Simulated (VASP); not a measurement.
# TePt: cell size against the level of theory

How close do the usual functionals, with and without dispersion, come to the cell of TePt? The levels: PBEsol, LDA, PBE, r2SCAN and PBEsol + D3(BJ). LASPH is on for some levels and off for others; the table marks which. The start is a cell from a database of measured crystal structures.

Calculated with VASP 6.6.1; PBEsol; plane waves and PAW (Te, Pt), in the first sound run; inputs show where later runs differ.

Experimental background.

“Electronic and topological properties of the van der Waals layered superconductor PtTe” (2022, arxiv:2203.06655) reports for PtTe, ZrCl-type rhombohedral, by single crystal x-ray diffraction (flux-grown crystal, 200 K): lattice constant a (a, hexagonal setting) 3.9612 ± 0.0004 Å; lattice constant c (c, hexagonal setting) 19.815 ± 0.002 Å.

The database entry behind the starting cell differs from later determinations by our own check (c about 0.8 % long), so it need not match the best structure at ambient conditions.

## Step 1: Set-up

Before any relaxation, the start is as follows. The structure is trigonal, space group R-3m (No. 166). Conventional cell: a = 3.963 Å, b = 3.963 Å, c = 19.980 Å, α = 90.00°, β = 90.00°, γ = 120.00°. Nearest to Te lie 3 Pt at 2.60 Å. Pt has 3 Te at 2.60 Å and 3 Pt at 2.72 Å nearest. Farther neighbours and most contacts between anions are not listed.

## Step 2: Relaxation with PBEsol

The start need not lie at this functional's minimum. ISIF = 3 frees volume, shape and positions, and EDIFFG sets the threshold on forces and stress at which the search stops. PBEsol restores the gradient expansion of exchange and is tuned for the cells of solids.

Contents of INCAR:

```
SYSTEM = TePt
PREC = Accurate
ENCUT = 520
EDIFF = 1E-06
NELM = 100
ISMEAR = -1
SIGMA = 0.05
LREAL = .FALSE.
ALGO = Normal
GGA = PS
NBANDS = 22
LORBIT = 11
LWAVE = .FALSE.
LCHARG = .FALSE.
KPAR = 2
IBRION = 2
NSW = 60
ISIF = 3
EDIFFG = -0.01
```

Contents of POSCAR:

```
TePt
1.0
    1.9815000000      1.1440195584      6.6600000000
   -1.9815000000      1.1440195584      6.6600000000
    0.0000000000     -2.2880391168      6.6600000000
Te Pt
2 2
Direct
    0.0980000000      0.0980000000      0.0980000000
    0.9020000000      0.9020000000      0.9020000000
    0.3700000000      0.3700000000      0.3700000000
    0.6300000000      0.6300000000      0.6300000000
```

Contents of KPOINTS:

```
Automatic mesh
0
Gamma
8 8 8
0 0 0
```

The projector-augmented-wave data sets are Te and Pt (PBE family, release 64).

The run is started by

```bash
> mpirun -np 2 vasp_std
```

Log:

```text
[banner, memory and clock lines left out]
running    2 mpi-ranks, on    1 nodes
 distrk:  each k-point on    1 cores,    2 groups
 distr:  one band on    1 cores,    1 groups

 POSCAR found type information on POSCAR TePt
 POSCAR found :  2 types and       4 ions
|                                                                             |
|               ----> ADVICE to this user running VASP <----                  |
|                                                                             |
|     You enforced a specific xc type in the INCAR file but a different       |
|     [... a line on the potential file left out ...]
|     I HOPE YOU KNOW WHAT YOU ARE DOING!                                     |
|                                                                             |

 LDA part: xc-table for (Slater+PW92), standard interpolation
 POSCAR, INCAR and KPOINTS ok, starting setup
 FFT: planning ... GRIDC
 FFT: planning ... GRID_SOFT
 FFT: planning ... GRID
 WAVECAR not read
 entering main loop
       N       E                     dE             d eps       ncg     rms          rms(c)
DAV:   1     0.166444606688E+03    0.16644E+03   -0.14098E+04  2860   0.129E+03
DAV:   2    -0.156311403049E+02   -0.18208E+03   -0.16922E+03  3472   0.240E+02
DAV:   3    -0.230197508269E+02   -0.73886E+01   -0.72458E+01  3462   0.480E+01
DAV:   4    -0.231247360909E+02   -0.10499E+00   -0.10489E+00  3546   0.629E+00
DAV:   5    -0.231263932804E+02   -0.16572E-02   -0.16569E-02  3510   0.748E-01    0.164E+01
DAV:   6    -0.225188143300E+02    0.60758E+00   -0.19910E+00  3148   0.116E+01    0.929E+00
DAV:   7    -0.223976590859E+02    0.12116E+00   -0.39889E-01  2956   0.562E+00    0.315E+00
DAV:   8    -0.223542625809E+02    0.43397E-01   -0.12792E-01  3148   0.302E+00    0.111E+00
DAV:   9    -0.223535974666E+02    0.66511E-03   -0.13046E-02  3360   0.717E-01    0.434E-01
DAV:  10    -0.223530573519E+02    0.54011E-03   -0.31949E-03  3244   0.389E-01    0.104E-01
DAV:  11    -0.223530241498E+02    0.33202E-04   -0.17064E-04  3330   0.813E-02    0.520E-02
DAV:  12    -0.223530234403E+02    0.70949E-06   -0.16767E-05  3402   0.289E-02    0.409E-02
DAV:  13    -0.223530220508E+02    0.13895E-05   -0.35798E-06  2942   0.149E-02    0.131E-02
DAV:  14    -0.223530216208E+02    0.42991E-06   -0.11208E-06  1784   0.698E-03
   1 F= -.22353022E+02 E0= -.22344445E+02  d E =-.223530E+02
 curvature:   0.00 expect dE= 0.000E+00 dE for cont linesearch  0.000E+00
 trial: gam= 0.00000 g(F)=  0.109E-02 g(S)=  0.280E-02 ort = 0.000E+00 (trialstep = 0.100E+01)
 search vector abs. value=  0.389E-02
 bond charge predicted
       N       E                     dE             d eps       ncg     rms          rms(c)
DAV:   1    -0.223797807246E+02   -0.26759E-01   -0.68941E-01  2926   0.583E+00    0.105E+00
DAV:   2    -0.223577302497E+02    0.22050E-01   -0.10919E-01  2956   0.298E+00    0.586E-01
DAV:   3    -0.223544143296E+02    0.33159E-02   -0.76144E-03  3004   0.792E-01    0.215E-01
DAV:   4    -0.223539268562E+02    0.48747E-03   -0.21725E-03  3144   0.211E-01    0.998E-02
DAV:   5    -0.223538321079E+02    0.94748E-04   -0.33412E-04  3238   0.121E-01    0.110E-01
DAV:   6    -0.223538487523E+02   -0.16644E-04   -0.77232E-05  3252   0.493E-02    0.499E-02
DAV:   7    -0.223538429111E+02    0.58412E-05   -0.10718E-05  3022   0.263E-02    0.329E-02
DAV:   8    -0.223538430068E+02   -0.95676E-07   -0.20558E-06  2342   0.765E-03
   2 F= -.22353843E+02 E0= -.22345364E+02  d E =-.821386E-03
[... from here on, the cycles between the ionic steps are left out ...]
   3 F= -.22354272E+02 E0= -.22345758E+02  d E =-.125020E-02
   4 F= -.22355365E+02 E0= -.22346868E+02  d E =-.109289E-02
   5 F= -.22355375E+02 E0= -.22346884E+02  d E =-.110345E-02
   6 F= -.22355726E+02 E0= -.22347268E+02  d E =-.350722E-03
   7 F= -.22355980E+02 E0= -.22347567E+02  d E =-.605222E-03
   8 F= -.22355710E+02 E0= -.22347390E+02  d E =-.334644E-03
   9 F= -.22356020E+02 E0= -.22347633E+02  d E =-.644829E-03
  10 F= -.22355868E+02 E0= -.22347528E+02  d E =0.151965E-03
  11 F= -.22356102E+02 E0= -.22347733E+02  d E =-.822447E-04
  12 F= -.22356100E+02 E0= -.22347727E+02  d E =-.803860E-04
  13 F= -.22356147E+02 E0= -.22347762E+02  d E =-.467754E-04
 trial-energy change:   -0.000047  1 .order   -0.000047   -0.000059   -0.000035
 step:   2.8181(harm=  2.8181)  dis= 0.00318  next Energy=   -22.356174 (dE=-0.736E-04)
 bond charge predicted
       N       E                     dE             d eps       ncg     rms          rms(c)
DAV:   1    -0.223562357179E+02   -0.87797E-04   -0.50351E-03  2902   0.452E-01    0.464E-02
DAV:   2    -0.223561798242E+02    0.55894E-04   -0.23094E-04  3322   0.105E-01    0.206E-02
DAV:   3    -0.223561693144E+02    0.10510E-04   -0.18830E-05  3270   0.297E-02    0.116E-02
DAV:   4    -0.223561678383E+02    0.14761E-05   -0.77389E-06  3130   0.181E-02    0.101E-02
DAV:   5    -0.223561678080E+02    0.30334E-07   -0.32380E-07  1574   0.359E-03
  14 F= -.22356168E+02 E0= -.22347765E+02  d E =-.673202E-04
 curvature:  -1.72 expect dE=-0.183E-04 dE for cont linesearch -0.798E-06
 trial: gam= 0.00000 g(F)=  0.103E-04 g(S)=  0.337E-06 ort =-0.544E-05 (trialstep = 0.146E+01)
 search vector abs. value=  0.107E-04
 reached required accuracy - stopping structural energy minimisation
```

Wall time 9.7 min (2 MPI ranks of Intel Xeon 6975P-C (Granite Rapids), shared host); peak memory 1 GiB.

Lines that name or quote the potential files are left out of all logs, and their timing lines are given in words.

Parts of OUTCAR (step 2):

```text
ion  position               nearest neighbor table
   1  0.098  0.098  0.098-   3 2.60   3 2.60   3 2.60   4 3.53   4 3.53   4 3.53   2 3.57   2 3.57
                             2 3.57
   2  0.902  0.902  0.902-   4 2.60   4 2.60   4 2.60   3 3.53   3 3.53   3 3.53   1 3.57   1 3.57
                             1 3.57
   3  0.370  0.370  0.370-   1 2.60   1 2.60   1 2.60   4 2.72   4 2.72   4 2.72   2 3.53   2 3.53
                             2 3.53
   4  0.630  0.630  0.630-   2 2.60   2 2.60   2 2.60   3 2.72   3 2.72   3 2.72   1 3.53   1 3.53
                             1 3.53

  LATTYP: Found a trigonal (rhomboedric) cell.
 ALAT       =     7.0420680911
 COS(alpha) =     0.8416501308

 Subroutine GETGRP returns: Found 12 space group operations
 (whereof 12 operations were pure point group operations)

The static configuration has the point symmetry D_3d.

 Found     65 irreducible k-points:

   k-points           NKPTS =     65   k-points in BZ     NKDIM =     65   number of bands    NBANDS=     22

   dimension x,y,z NGX =    54 NGY =   54 NGZ =   54
   dimension x,y,z NGXF=   108 NGYF=  108 NGZF=  108

   ENCUT  =  520.0 eV  38.22 Ry    6.18 a.u.  13.09 13.09 13.09*2*pi/ulx,y,z

   NELECT =      32.0000    total number of electrons

 k-points in reciprocal lattice and weights: Automatic mesh
   0.00000000  0.00000000  0.00000000       0.002
   0.12500000  0.00000000 -0.00000000       0.012
   0.25000000  0.00000000 -0.00000000       0.012
   0.37500000  0.00000000  0.00000000       0.012
   0.50000000  0.00000000 -0.00000000       0.006
   0.12500000  0.12500000 -0.00000000       0.012
   0.25000000  0.12500000  0.00000000       0.023
   0.37500000  0.12500000 -0.00000000       0.023
   0.50000000  0.12500000 -0.00000000       0.023
[...]
-0.37500000  0.50000000  0.37500000       0.012
   0.50000000  0.50000000  0.50000000       0.002

 average (electrostatic) potential at core
       1 -86.3474       2 -86.3474       3 -65.3924       4 -65.3924

 E-fermi :   8.4424

 k-point     1 :       0.0000    0.0000    0.0000
  band No.  band energies     occupation
    ...
      9       5.3883      2.00000
     10       5.3883      2.00000
     11       6.5236      2.00000
     12       6.5236      2.00000
     13       6.7266      2.00000
     14       9.0449      0.00001
     15       9.0449      0.00001
     16       9.3566      0.00000
     17       9.6811      0.00000
     18      11.3099      0.00000
    ...

 k-point     2 :       0.1250    0.0000   -0.0000
  band No.  band energies     occupation
    ...
     10       5.1545      2.00000
     11       6.4883      2.00000
     12       6.5315      2.00000
     13       6.7865      2.00000
     14       7.8164      1.99999
     15       8.9708      0.00005
     16       9.5722      0.00000
     17      10.1753      0.00000
     18      10.7117      0.00000
     19      10.8808      0.00000
    ...

 k-point     3 :       0.2500    0.0000   -0.0000
  band No.  band energies     occupation
    ...
     11       6.1906      2.00000
     12       6.3504      2.00000
     13       6.6049      2.00000
     14       6.7966      2.00000
     15       7.8918      1.99997
     16       8.7370      0.00551
     17       9.7243      0.00000
     18      10.0944      0.00000
     19      11.7332      0.00000
     20      12.8203      0.00000
    ...

  Total       -0.0025802     -0.0025802     -0.0038245      0.0000000      0.0000000      0.0000000
  in kB       -0.0461424     -0.0461424     -0.0683949      0.0000000      0.0000000      0.0000000
  external PRESSURE =      -0.0535599 kB  Pullay stress =       0.0000000 kB

  energy-cutoff  :      520.00
  volume of cell :       89.59
      direct lattice vectors                 reciprocal lattice vectors
     1.981147111  1.143815818  6.589325725     0.252379037  0.145711105  0.050586865
    -1.981147111  1.143815818  6.589325725    -0.252379037  0.145711105  0.050586865
    -0.000000000 -2.287631635  6.589325725     0.000000000 -0.291422210  0.050586865

 POSITION                                       TOTAL-FORCE (eV/Angst)
 -----------------------------------------------------------------------------------
     -0.00000      0.00000      1.95428         0.000000     -0.000000     -0.002642
     -0.00000      0.00000     17.81370        -0.000000      0.000000      0.002642
     -0.00000      0.00000      7.31250        -0.000000      0.000000      0.009998
     -0.00000      0.00000     12.45548         0.000000      0.000000     -0.009998
 -----------------------------------------------------------------------------------
    total drift:                                0.000000     -0.000000      0.000000

  FREE ENERGIE OF THE ION-ELECTRON SYSTEM (eV)
  ---------------------------------------------------
  free  energy   TOTEN  =       -22.3561678080 eV

  energy  without entropy=      -22.3393631489  energy(sigma->0) =      -22.34776548

 reached required accuracy - stopping structural energy minimisation

 total charge
# of ion       s       p       d       tot
------------------------------------------
    1        1.392   1.843   0.091   3.326
    2        1.392   1.843   0.091   3.326
    3        0.684   0.594   8.140   9.418
    4        0.684   0.594   8.140   9.418
--------------------------------------------------
tot          4.152   4.875  16.461  25.488

[... 3 further parts left out ...]
```

CONTCAR:

```
TePt
   1.00000000000000
     1.9811471105940268    1.1438158176064668    6.5893257253312925
    -1.9811471105940268    1.1438158176064668    6.5893257253312925
    -0.0000000000000000   -2.2876316352129336    6.5893257253312925
  Te              Pt
     2     2
Direct
     0.0988608057288516    0.0988608057288516    0.0988608057288516
     0.9011391942711486    0.9011391942711486    0.9011391942711486
     0.3699163340296408    0.3699163340296408    0.3699163340296408
     0.6300836659703596    0.6300836659703596    0.6300836659703596
```

The PAW data sets were made with PBE, which is usual practice but a small mismatch for other functionals. The run keeps the 12 symmetry operations of its start, so it cannot find a distortion of lower symmetry.

Relaxation path:

| step | energy less that of the first step (eV) | largest force (eV/Å) | pressure (GPa) | volume (Å³) |
| --- | --- | --- | --- | --- |
| 1 | 0.0000 | 0.0936 | -0.47 | 90.58 |
| 2 | -0.0008 | 0.1227 | 0.64 | 89.71 |
| 3 | -0.0013 | 0.0964 | 0.23 | 90.03 |
| 4 | -0.0023 | 0.0465 | -0.01 | 89.96 |
| 5 | -0.0024 | 0.0571 | -0.02 | 89.95 |
| 6 | -0.0027 | 0.0385 | -0.07 | 89.90 |
| 7 | -0.0030 | 0.0141 | -0.12 | 89.83 |
| 8 | -0.0027 | 0.0343 | -0.27 | 89.69 |
| 9 | -0.0030 | 0.0055 | -0.15 | 89.79 |
| 10 | -0.0028 | 0.0479 | 0.34 | 89.38 |
| 11 | -0.0031 | 0.0215 | 0.05 | 89.64 |
| 12 | -0.0031 | 0.0190 | 0.01 | 89.66 |
| 13 | -0.0031 | 0.0103 | -0.01 | 89.63 |
| 14 | -0.0031 | 0.0100 | -0.01 | 89.59 |

| conventional cell, symmetrised | before | after | change |
| --- | --- | --- | --- |
| a (Å) | 3.963 | 3.962 | -0.0 % |
| b (Å) | 3.963 | 3.962 | -0.0 % |
| c (Å) | 19.980 | 19.768 | -1.1 % |
| volume (Å³/atom) | 22.65 | 22.40 | -1.1 % |

The atoms that moved most (Å, as changes of fractional coordinates times the final cell):

| atom | dx | dy | dz | length |
| --- | --- | --- | --- | --- |
| Te2 | 0.000 | 0.000 | -0.017 | 0.017 |
| Te1 | 0.000 | 0.000 | 0.017 | 0.017 |

Final coordinates:

```xyz
4
Lattice="1.9811 1.1438 6.5893 -1.9811 1.1438 6.5893 0.0000 -2.2876 6.5893" Properties=species:S:1:pos:R:3 pbc="T T T"
Te    0.0000    0.0000    1.9543
Te    0.0000    0.0000   17.8137
Pt    0.0000    0.0000    7.3125
Pt    0.0000    0.0000   12.4555
```

Numbers from this step:

| Quantity | Value |
| --- | --- |
| electrons | 32 |
| bands | 22 |
| irreducible k-points | 65 |
| symmetry operations | 12 |
| free energy (TOTEN) | -22.36 eV |
| energy at zero smearing | -22.35 eV |
| Fermi energy | 8.442 eV |
| pressure | -0.005356 GPa |
| metallic | yes |
| SCF cycles over all ionic steps | 89 |

It ends with a largest force of 0.010 eV/Å and a pressure of -0.01 GPa. The volume lies -1.1 % from that of the database's start, which holds the thermal and zero-point expansion of its experiment. The conventional cell has a = 3.962 and c = 19.768 Å.

[end of part 1 of 3]

[Lines on the potential files, build, host, timing and source positions are cut from VASP's logs without a mark.]

[Logs are printed without paths, hosts, clocks, repeated set-up lines and the standing remarks that a program may print on its own settings, such as how far it seeks lower states.]

[Hosts, paths, dates, database ids (printed as entryN), source tags and the programs' standing remarks are cut or masked in the printed files.]

[A measured line is paired with the nearest computed mode of its activity, which favours agreement.]

[In band tables of VASP the shares of atoms and orbitals are scaled to a sum of 1 inside the atoms' spheres.]
